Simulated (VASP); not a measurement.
Wanted: an ASE script for a VASP 6.6.1 run.

| Item | Value |
| --- | --- |
| Task | single point |
| Functional | PBE |
| Potentials or basis | VASP PAW PBE potentials, release 64 (Y_sv, S) |
| Cutoff | 520 eV |
| k mesh | 8 × 8 × 8 |
| Occupations | gaussian, width 0.1 eV |
| Spin | no spin polarisation |
| Further INCAR settings | ALGO = Normal; EDIFF = 1.00e-06; NBANDS = 16 |

The structure of YS lies in YS.xyz:

```xyz
2
Lattice="0.0000000000 2.7436500000 2.7436500000 2.7436500000 0.0000000000 2.7436500000 2.7436500000 2.7436500000 0.0000000000" Properties=species:S:1:pos:R:3 pbc="T T T"
Y      2.7436500000      2.7436500000      2.7436500000
S      0.0000000000      0.0000000000      0.0000000000
```

These files were run (other wordings do the same):

run.py

```python
from ase.calculators.vasp import Vasp
from ase.dft.bandgap import bandgap
from ase.io import read

atoms = read('YS.xyz')
calc = Vasp(
    directory='calc',
    xc='pbe',
    pp='PBE',
    setups='materialsproject',
    prec='Accurate',
    encut=520,
    ediff=1e-06,
    ismear=0,
    sigma=0.1,
    lreal=False,
    lasph=True,
    nelm=60,
    algo='Normal',
    isif=2,
    lwave=False,
    lcharg=False,
    kpts=[8, 8, 8],
    gamma=True,
    nbands=16,
)
atoms.calc = calc

print('energy (eV):', atoms.get_potential_energy())
print('free energy (eV):', atoms.get_potential_energy(force_consistent=True))
print('forces (eV/A):')
print(atoms.get_forces())
print('stress (eV/A^3, Voigt):', atoms.get_stress())
print('Fermi level (eV):', calc.get_fermi_level())
gap, top, bottom = bandgap(calc)
print('band gap (eV):', gap, 'from (spin, k, band)', top, 'to', bottom)
```

Potentials or basis: VASP PAW PBE potentials, release 64 (Y_sv, S).

Run with:

```bash
$ python run.py
```

Results of the run:

The pressure is 2.3 GPa and the band gap on the k mesh is none (metal or under the smearing width).

Run time: 32 s on 1 thread of Intel(R) Xeon(R) Platinum 8488C (Sapphire Rapids) (shared host), peak memory 0.19 GiB.
